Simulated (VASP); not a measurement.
# MnVAs (P4/nmm) in VASP: single point with PBEsol

Aim: the single point of MnVAs with PBEsol.

Program: VASP 6.6.1. These are calculated values, not measurements. Logs are shortened: lines on timing, memory, paths and dates and some standing lists are left out, and cuts for length are marked.

## 1. The cell of the first run

Symmetry: P4/nmm, No. 129, tetragonal system. Conventional cell: a = 3.722 Å, b = 3.722 Å, c = 6.483 Å, α = 90.00°, β = 90.00°, γ = 90.00°. Mn (site symmetry 4mm) has 5 As at 2.44 to 2.68 Å and 4 V at 2.94 Å within 3.2 Å. Within 3.4 Å of V (site symmetry -4m2) lie 4 As at 2.57 Å and 4 V at 2.63 Å and 4 Mn at 2.94 Å. Within 3.2 Å of As (site symmetry 4mm) lie 5 Mn at 2.44 to 2.68 Å and 4 V at 2.57 Å.

## 2. Single point, PBEsol, collinear spin, ferromagnetic start

Input file INCAR:

```
SYSTEM = MnVAs
PREC = Accurate ; ENCUT = 520
EDIFF = 1E-6 ; ISMEAR = -1
SIGMA = 0.05 ; LREAL = .False.
LASPH = .True. ; NELM = 150
ALGO = Normal ; ISIF = 2
LWAVE = .False. ; LCHARG = .True.
ISPIN = 2 ; MAGMOM = 3.5 3.5 0 0 0 0
LORBIT = 11 ; LMAXMIX = 4
GGA = PS ; LVHAR = .True.
NBANDS = 44 ; KPAR = 4
```

Input file KPOINTS:

```
Automatic mesh
0
Gamma
  12 12 8
  0 0 0
```

Input file POSCAR:

```
MnVAs
1.0
    3.7220000000      0.0000000000      0.0000000000
    0.0000000000      3.7220000000      0.0000000000
    0.0000000000      0.0000000000      6.4830000000
Mn V As
2 2 2
Direct
    0.0000000000      0.5000000000      0.3510000000
    0.5000000000      0.0000000000      0.6490000000
    0.0000000000      0.0000000000      0.0000000000
    0.5000000000      0.5000000000      0.0000000000
    0.0000000000      0.5000000000      0.7270000000
    0.5000000000      0.0000000000      0.2730000000
```

Potentials or basis: VASP PAW PBE potentials, release 64 (Mn_pv, V_sv, As).

On the command line:

```
> cat potpaw_PBE.64/Mn_pv/POTCAR potpaw_PBE.64/V_sv/POTCAR potpaw_PBE.64/As/POTCAR > POTCAR
> mpirun -np 4 vasp_std > vasp.out
```

OUTCAR:

```text
SYSTEM = MnVAs
   PREC = Accurate
   ENCUT = 520
   EDIFF = 1E-6
   ISMEAR = -1
   LREAL = .False.
   LASPH = .True.
   NELM = 150
   ISIF = 2
   ISPIN = 2
   LORBIT = 11
   GGA = PS

 ion  position               nearest neighbor table
   1  0.000  0.500  0.351-   5 2.44   6 2.68   6 2.68   6 2.68   6 2.68   3 2.94   4 2.94   4 2.94
                             3 2.94
   2  0.500  0.000  0.649-   6 2.44   5 2.68   5 2.68   5 2.68   5 2.68   3 2.94   3 2.94   4 2.94
                             4 2.94
   3  0.000  0.000  0.000-   5 2.57   6 2.57   5 2.57   6 2.57   4 2.63   4 2.63   4 2.63   4 2.63
                             2 2.94   1 2.94   2 2.94   1 2.94
   4  0.500  0.500  0.000-   5 2.57   6 2.57   6 2.57   5 2.57   3 2.63   3 2.63   3 2.63   3 2.63
                             1 2.94   2 2.94   2 2.94   1 2.94
   5  0.000  0.500  0.727-   1 2.44   3 2.57   4 2.57   3 2.57   4 2.57   2 2.68   2 2.68   2 2.68
                             2 2.68
   6  0.500  0.000  0.273-   2 2.44   3 2.57   4 2.57   4 2.57   3 2.57   1 2.68   1 2.68   1 2.68
                             1 2.68

  LATTYP: Found a simple tetragonal cell.
 ALAT       =     3.7220000000
 C/A-ratio  =     1.7418054809

  Lattice vectors:

 A1 = (   3.7220000000,   0.0000000000,   0.0000000000)
 A2 = (   0.0000000000,   3.7220000000,   0.0000000000)
 A3 = (   0.0000000000,   0.0000000000,   6.4830000000)

Analysis of symmetry for initial positions (statically):
=====================================================================
 Subroutine PRICEL returns:
 Original cell was already a primitive cell.

 Routine SETGRP: Setting up the symmetry group for a
 simple tetragonal supercell.

 Subroutine GETGRP returns: Found 16 space group operations
 (whereof  8 operations were pure point group operations)
 out of a pool of 16 trial point group operations.

The static configuration has the point symmetry D_2d.
 The point group associated with its full space group is D_4h.

Analysis of symmetry for dynamics (positions and initial velocities):
=====================================================================
 Subroutine PRICEL returns:
 Original cell was already a primitive cell.

 Routine SETGRP: Setting up the symmetry group for a
 simple tetragonal supercell.

 Subroutine GETGRP returns: Found 16 space group operations
 (whereof  8 operations were pure point group operations)
 out of a pool of 16 trial point group operations.

The dynamic configuration has the point symmetry D_2d.
 The point group associated with its full space group is D_4h.

Analysis of structural, dynamic, and magnetic symmetry:
=====================================================================
 Subroutine PRICEL returns:
 Original cell was already a primitive cell.

 Routine SETGRP: Setting up the symmetry group for a
 simple tetragonal supercell.

 Subroutine GETGRP returns: Found 16 space group operations
 (whereof  8 operations were pure point group operations)
 out of a pool of 16 trial point group operations.

The overall configuration has the point symmetry D_2d.
 The point group associated with its full space group is D_4h.

 Subroutine INISYM returns: Found 16 space group operations
 (whereof  8 operations are pure point group operations),
 and found     1 'primitive' translations

----------------------------------------------------------------------------------------

                                     Primitive cell

  volume of cell :      89.8108

  direct lattice vectors                    reciprocal lattice vectors
     3.722000000  0.000000000  0.000000000     0.268672757  0.000000000  0.000000000
     0.000000000  3.722000000  0.000000000     0.000000000  0.268672757  0.000000000
     0.000000000  0.000000000  6.483000000     0.000000000  0.000000000  0.154249576

  length of vectors
     3.722000000  3.722000000  6.483000000     0.268672757  0.268672757  0.154249576

  position of ions in fractional coordinates (direct lattice)
     0.000000000  0.500000000  0.351000000
     0.500000000  0.000000000  0.649000000
     0.000000000  0.000000000  0.000000000
     0.500000000  0.500000000  0.000000000
     0.000000000  0.500000000  0.727000000
     0.500000000  0.000000000  0.273000000

  ion indices of the primitive-cell ions
   primitive index   ion index
                 1           1
                 2           2
                 3           3
                 4           4
                 5           5
                 6           6

----------------------------------------------------------------------------------------

 KPOINTS: Automatic mesh

Automatic generation of k-mesh.
 Grid dimensions read from file:
 generate k-points for:   12   12    8

 Generating k-lattice:

  Cartesian coordinates                     Fractional coordinates (reciprocal lattice)
     0.022389396  0.000000000  0.000000000     0.083333333  0.000000000  0.000000000
     0.000000000  0.022389396  0.000000000     0.000000000  0.083333333  0.000000000
     0.000000000  0.000000000  0.019281197     0.000000000  0.000000000  0.125000000

  Length of vectors
     0.022389396  0.022389396  0.019281197

  Shift w.r.t. Gamma in fractional coordinates (k-lattice)
     0.000000000  0.000000000  0.000000000

 Subroutine IBZKPT returns following result:
 ===========================================

 Found    140 irreducible k-points:

 Following reciprocal coordinates:
            Coordinates               Weight
  0.000000  0.000000  0.000000      1.000000
  0.083333  0.000000  0.000000      4.000000
  0.166667  0.000000  0.000000      4.000000
  0.250000  0.000000  0.000000      4.000000
  0.333333  0.000000  0.000000      4.000000
  0.416667  0.000000  0.000000      4.000000
[... 16 lines left out ...]
  0.333333  0.333333  0.000000      4.000000
  0.416667  0.333333  0.000000      8.000000
 [... further k-points ...]
   k-points           NKPTS =    140   k-points in BZ     NKDIM =    140   number of bands    NBANDS=     44
   number of dos      NEDOS =    301   number of ions     NIONS =      6
   total plane-waves  NPLWV =  37632
   dimension x,y,z NGX =    28 NGY =   28 NGZ =   48
   dimension x,y,z NGXF=    56 NGYF=   56 NGZF=   96
   ions per type =               2   2   2
   NGX,Y,Z   is equivalent  to a cutoff of  12.51, 12.51, 12.31 a.u.
   NGXF,Y,Z  is equivalent  to a cutoff of  25.01, 25.01, 24.62 a.u.
 SYSTEM =  MnVAs
   PREC   = accura    normal or accurate (medium, high low for compatibility)
   ISTART =      0    job   : 0-new  1-cont  2-samecut
   ICHARG =      2    charge: 1-file 2-atom 10-const
   ISPIN  =      2    spin polarized calculation?
   LNONCOLLINEAR =      F non collinear calculations
   LSORBIT =      F    spin-orbit coupling
   LASPH  =      T    aspherical Exc in radial PAW
   ENCUT  =  520.0 eV  38.22 Ry    6.18 a.u.   6.92  6.92 12.05*2*pi/ulx,y,z
   NELM   =    150;   NELMIN=  2; NELMDL= -5     # of ELM steps
   EDIFF  = 0.1E-05   stopping-criterion for ELM
   LREAL  =      F    real-space projection
[... 7 lines left out ...]
   TEBEG  =    0.0;   TEEND  =   0.0 temperature during run
   PSTRESS=    0.0 pullay stress
   NELECT =      62.0000    total number of electrons
   NUPDOWN=      -1.0000    fix difference up-down
   EMIN   =  10.00;   EMAX   =-10.00  energy-range for DOS
   EFERMI =   0.00;   METHOD = LEGACY
   ISMEAR =    -1;   SIGMA  =   0.05  broadening in eV -4-tet -1-fermi 0-gaus
   EFERMI_NEDOS =   21; number of points for ismear=-14 and -15
   IALGO  =     38    algorithm
   IMIX   =      4    mixing-type and parameters
     AMIX     =   0.40;   BMIX     =  1.00
     AMIX_MAG =   1.60;   BMIX_MAG =  1.00
  volume/ion in A,a.u.               =      14.97       101.01
  Fermi-wavevector in a.u.,A,eV,Ry     =   1.446869  2.734186 28.482834  2.093429
  Thomas-Fermi vector in A             =   2.564888
   LORBIT       =     11    0 simple, 1 ext, 2 COOP (PROOUT), +10 PAW based schemes
   GGA     = PS    functional components
   LHFCALC =     F    Hartree Fock is set to
   AEXX    =    0.0000 exact exchange contribution
   IVDW    =     0    specifies the selected vdW correction
   LEPSILON=     F    determine dielectric tensor
   LRPA    =     F    only Hartree local field effects (RPA)
 spin polarized calculation
  energy-cutoff  :      520.00
  volume of cell :       89.81
 maximum number of plane-waves:      2440
 NGX is ok and might be reduce to    28
   NGX = 13   NGY = 13   NGZ = 25

 number of electron      62.0000006 magnetization       6.6663797

 Free energy of the ion-electron system (eV)
  ---------------------------------------------------
  ext. energy  EPLUGINS =         0.00000000
  ---------------------------------------------------
  free energy    TOTEN  =       -50.12164024 eV

  energy without entropy =      -50.08083764  energy(sigma->0) =      -50.10123894

 E-fermi :   8.3331     XC(G=0): -12.1065

 val. band max:        8.3313690029   @ k =   0.3333   0.0833   0.5000
 cond. band min:       8.3339160495   @ k =   0.2500   0.2500   0.0000
 fundamental gap:      0.0025470465
 Fermi energy:         8.3330716509

 spin component 1

 k-point     1 :       0.0000    0.0000    0.0000
  band No.  band energies     occupation
      1     -55.6150      1.00000
      2     -55.4669      1.00000
      3     -41.1323      1.00000
      4     -41.1323      1.00000
      5     -41.1213      1.00000
      6     -41.1213      1.00000
[... 35 lines left out ...]
     42      11.1369      0.00000
     43      11.8044      0.00000

 k-point     2 :       0.0833    0.0000    0.0000
  band No.  band energies     occupation
      1     -55.6125      1.00000
      2     -55.4694      1.00000
      3     -41.1324      1.00000
      4     -41.1320      1.00000
      5     -41.1217      1.00000
      6     -41.1214      1.00000
[... 1004 lines left out ...]
 k-point    24 :       0.4167    0.3333    0.0000
  band No.  band energies     occupation
      1     -55.5493      1.00000
      2     -55.5301      1.00000
      3     -41.1364      1.00000
      4     -41.1350      1.00000
      5     -41.1246      1.00000
      6     -41.1232      1.00000
[... 35 lines left out ...]
     42      10.6542      0.00000
     43      11.7940      0.00000

 [... further k-points ...]

 spin component 2

 k-point     1 :       0.0000    0.0000    0.0000
  band No.  band energies     occupation
      1     -55.6474      1.00000
      2     -55.4998      1.00000
      3     -37.6495      1.00000
      4     -37.6360      1.00000
      5     -37.5827      1.00000
      6     -37.5827      1.00000
[... 35 lines left out ...]
     42      11.7709      0.00000
     43      11.7963      0.00000

 k-point     2 :       0.0833    0.0000    0.0000
  band No.  band energies     occupation
      1     -55.6449      1.00000
      2     -55.5023      1.00000
      3     -37.6493      1.00000
      4     -37.6363      1.00000
      5     -37.5827      1.00000
      6     -37.5824      1.00000
[... 1004 lines left out ...]
 k-point    24 :       0.4167    0.3333    0.0000
  band No.  band energies     occupation
      1     -55.5819      1.00000
      2     -55.5628      1.00000
      3     -37.6434      1.00000
      4     -37.6416      1.00000
      5     -37.5880      1.00000
      6     -37.5859      1.00000
[... 35 lines left out ...]
     42      11.1112      0.00000
     43      12.3666      0.00000

 [... further k-points ...]

 [bands above 43 left out]

------------------------ aborting loop because EDIFF is reached ----------------------------------------

  FORCE on cell =-STRESS in cart. coord.  units (eV):
  Direction    XX          YY          ZZ          XY          YZ          ZX
  --------------------------------------------------------------------------------------
  -------------------------------------------------------------------------------------
  Total       -5.5867022     -5.5867022     -3.3303066      0.0000000      0.0000000      0.0000000
  in kB      -99.6637769    -99.6637769    -59.4108879      0.0000000      0.0000000      0.0000000
  external PRESSURE =     -86.2461472 kB  Pullay stress =       0.0000000 kB

 VOLUME and BASIS-vectors are now :
 -----------------------------------------------------------------------------
  energy-cutoff  :      520.00
  volume of cell :       89.81
      direct lattice vectors                 reciprocal lattice vectors
     3.722000000  0.000000000  0.000000000     0.268672757  0.000000000  0.000000000
     0.000000000  3.722000000  0.000000000     0.000000000  0.268672757  0.000000000
     0.000000000  0.000000000  6.483000000     0.000000000  0.000000000  0.154249576

 POSITION                                       TOTAL-FORCE (eV/Angst)
 -----------------------------------------------------------------------------------
      0.00000      1.86100      2.27553        -0.000000      0.000000     -0.599568
      1.86100      0.00000      4.20747         0.000000      0.000000      0.599568
      0.00000      0.00000      0.00000        -0.000000      0.000000     -0.000000
      1.86100      1.86100      0.00000         0.000000     -0.000000     -0.000000
      0.00000      1.86100      4.71314         0.000000      0.000000      0.241476
      1.86100      0.00000      1.76986        -0.000000     -0.000000     -0.241476
 -----------------------------------------------------------------------------------
    total drift:                                0.000000      0.000000     -0.000000

  FREE ENERGIE OF THE ION-ELECTRON SYSTEM (eV)
  ---------------------------------------------------
  free  energy   TOTEN  =       -50.1216402355 eV

  energy  without entropy=      -50.0808376415  energy(sigma->0) =      -50.10123894

 total charge

# of ion       s       p       d       tot
------------------------------------------
    1        0.263   6.216   5.069  11.548
    2        0.263   6.216   5.069  11.548
    3        2.259   6.208   3.138  11.604
    4        2.259   6.208   3.138  11.604
    5        1.184   1.602   0.085   2.871
    6        1.184   1.602   0.085   2.871
--------------------------------------------------
tot          7.411  28.053  16.583  52.047

 magnetization (x)

# of ion       s       p       d       tot
------------------------------------------
    1        0.030   0.021   3.248   3.299
    2        0.030   0.021   3.248   3.299
    3       -0.005  -0.004  -0.036  -0.045
    4       -0.005  -0.004  -0.036  -0.045
    5        0.005  -0.025   0.005  -0.015
    6        0.005  -0.025   0.005  -0.015
--------------------------------------------------
tot          0.060  -0.016   6.435   6.479
```

Wall time 7.3 min (4 MPI ranks of Intel Xeon Platinum 8375C at 2.90GHz (Ice Lake), shared host); peak memory 0.81 GiB.

Results:

```
Free energy                                           : -50.1216 eV
Pressure                                              : -8.6 GPa
Largest force                                         : 0.600 eV/Å
Net moment                                            : 6.67 μB per cell
Site moments                                          : Mn +3.30; V -0.04; As -0.01 μB
Valence electrons inside the program's atomic spheres : Mn 11.55; V 11.60; As 2.87
```

Forces on the atoms (eV/Å):
```
Mn   0.000  0.000 -0.600
Mn   0.000  0.000  0.600
V    0.000  0.000  0.000
V    0.000  0.000  0.000
As   0.000  0.000  0.241
As   0.000  0.000 -0.241
```

Stress tensor (GPa, compression positive):
```
-9.97  0.00  0.00
 0.00 -9.97  0.00
 0.00  0.00 -5.94
```

Levels at points of the mesh, in eV from the Fermi level:
Spin up:
```csv
k point,band 31,band 32,band 33,band 34,band 35,band 36,band 37,band 38
"(0.00, 0.00, 0.00)",-1.65,-0.92,-0.74,-0.74,0.99,1.42,1.42,1.48
"(0.50, 0.00, 0.00)",-0.60,-0.60,0.19,0.19,0.52,0.52,0.74,0.74
"(0.50, 0.50, 0.00)",-1.22,-1.22,-0.64,-0.64,-0.60,-0.60,1.02,1.02
"(0.00, 0.00, 0.50)",-1.53,-1.46,-0.30,-0.30,0.87,1.00,1.94,1.94
"(0.50, 0.00, 0.50)",-0.57,-0.57,-0.05,-0.05,0.14,0.14,0.77,0.77
"(0.50, 0.50, 0.50)",-1.28,-1.28,-0.63,-0.63,-0.61,-0.61,0.77,0.77
```
Spin down:
```
           k point  band 26  band 27  band 28  band 29  band 30  band 31
(0.00, 0.00, 0.00)    -1.48     0.10     0.10     0.22     0.58     0.85
(0.50, 0.00, 0.00)    -0.55    -0.44    -0.44     0.55     0.55     0.66
(0.50, 0.50, 0.00)    -1.72    -0.68    -0.68     0.71     0.71     1.04
(0.00, 0.00, 0.50)    -0.95    -0.86    -0.12    -0.12     0.48     0.87
(0.50, 0.00, 0.50)    -0.60     0.03     0.03     0.26     0.26     0.63
(0.50, 0.50, 0.50)    -1.25    -0.60    -0.60     0.82     0.82     1.11
```

Caveat: the PAW data sets were made with another functional, which shifts forces and pressure a little; only a ferromagnetic start was run, and an antiferromagnetic order may lie lower in energy.
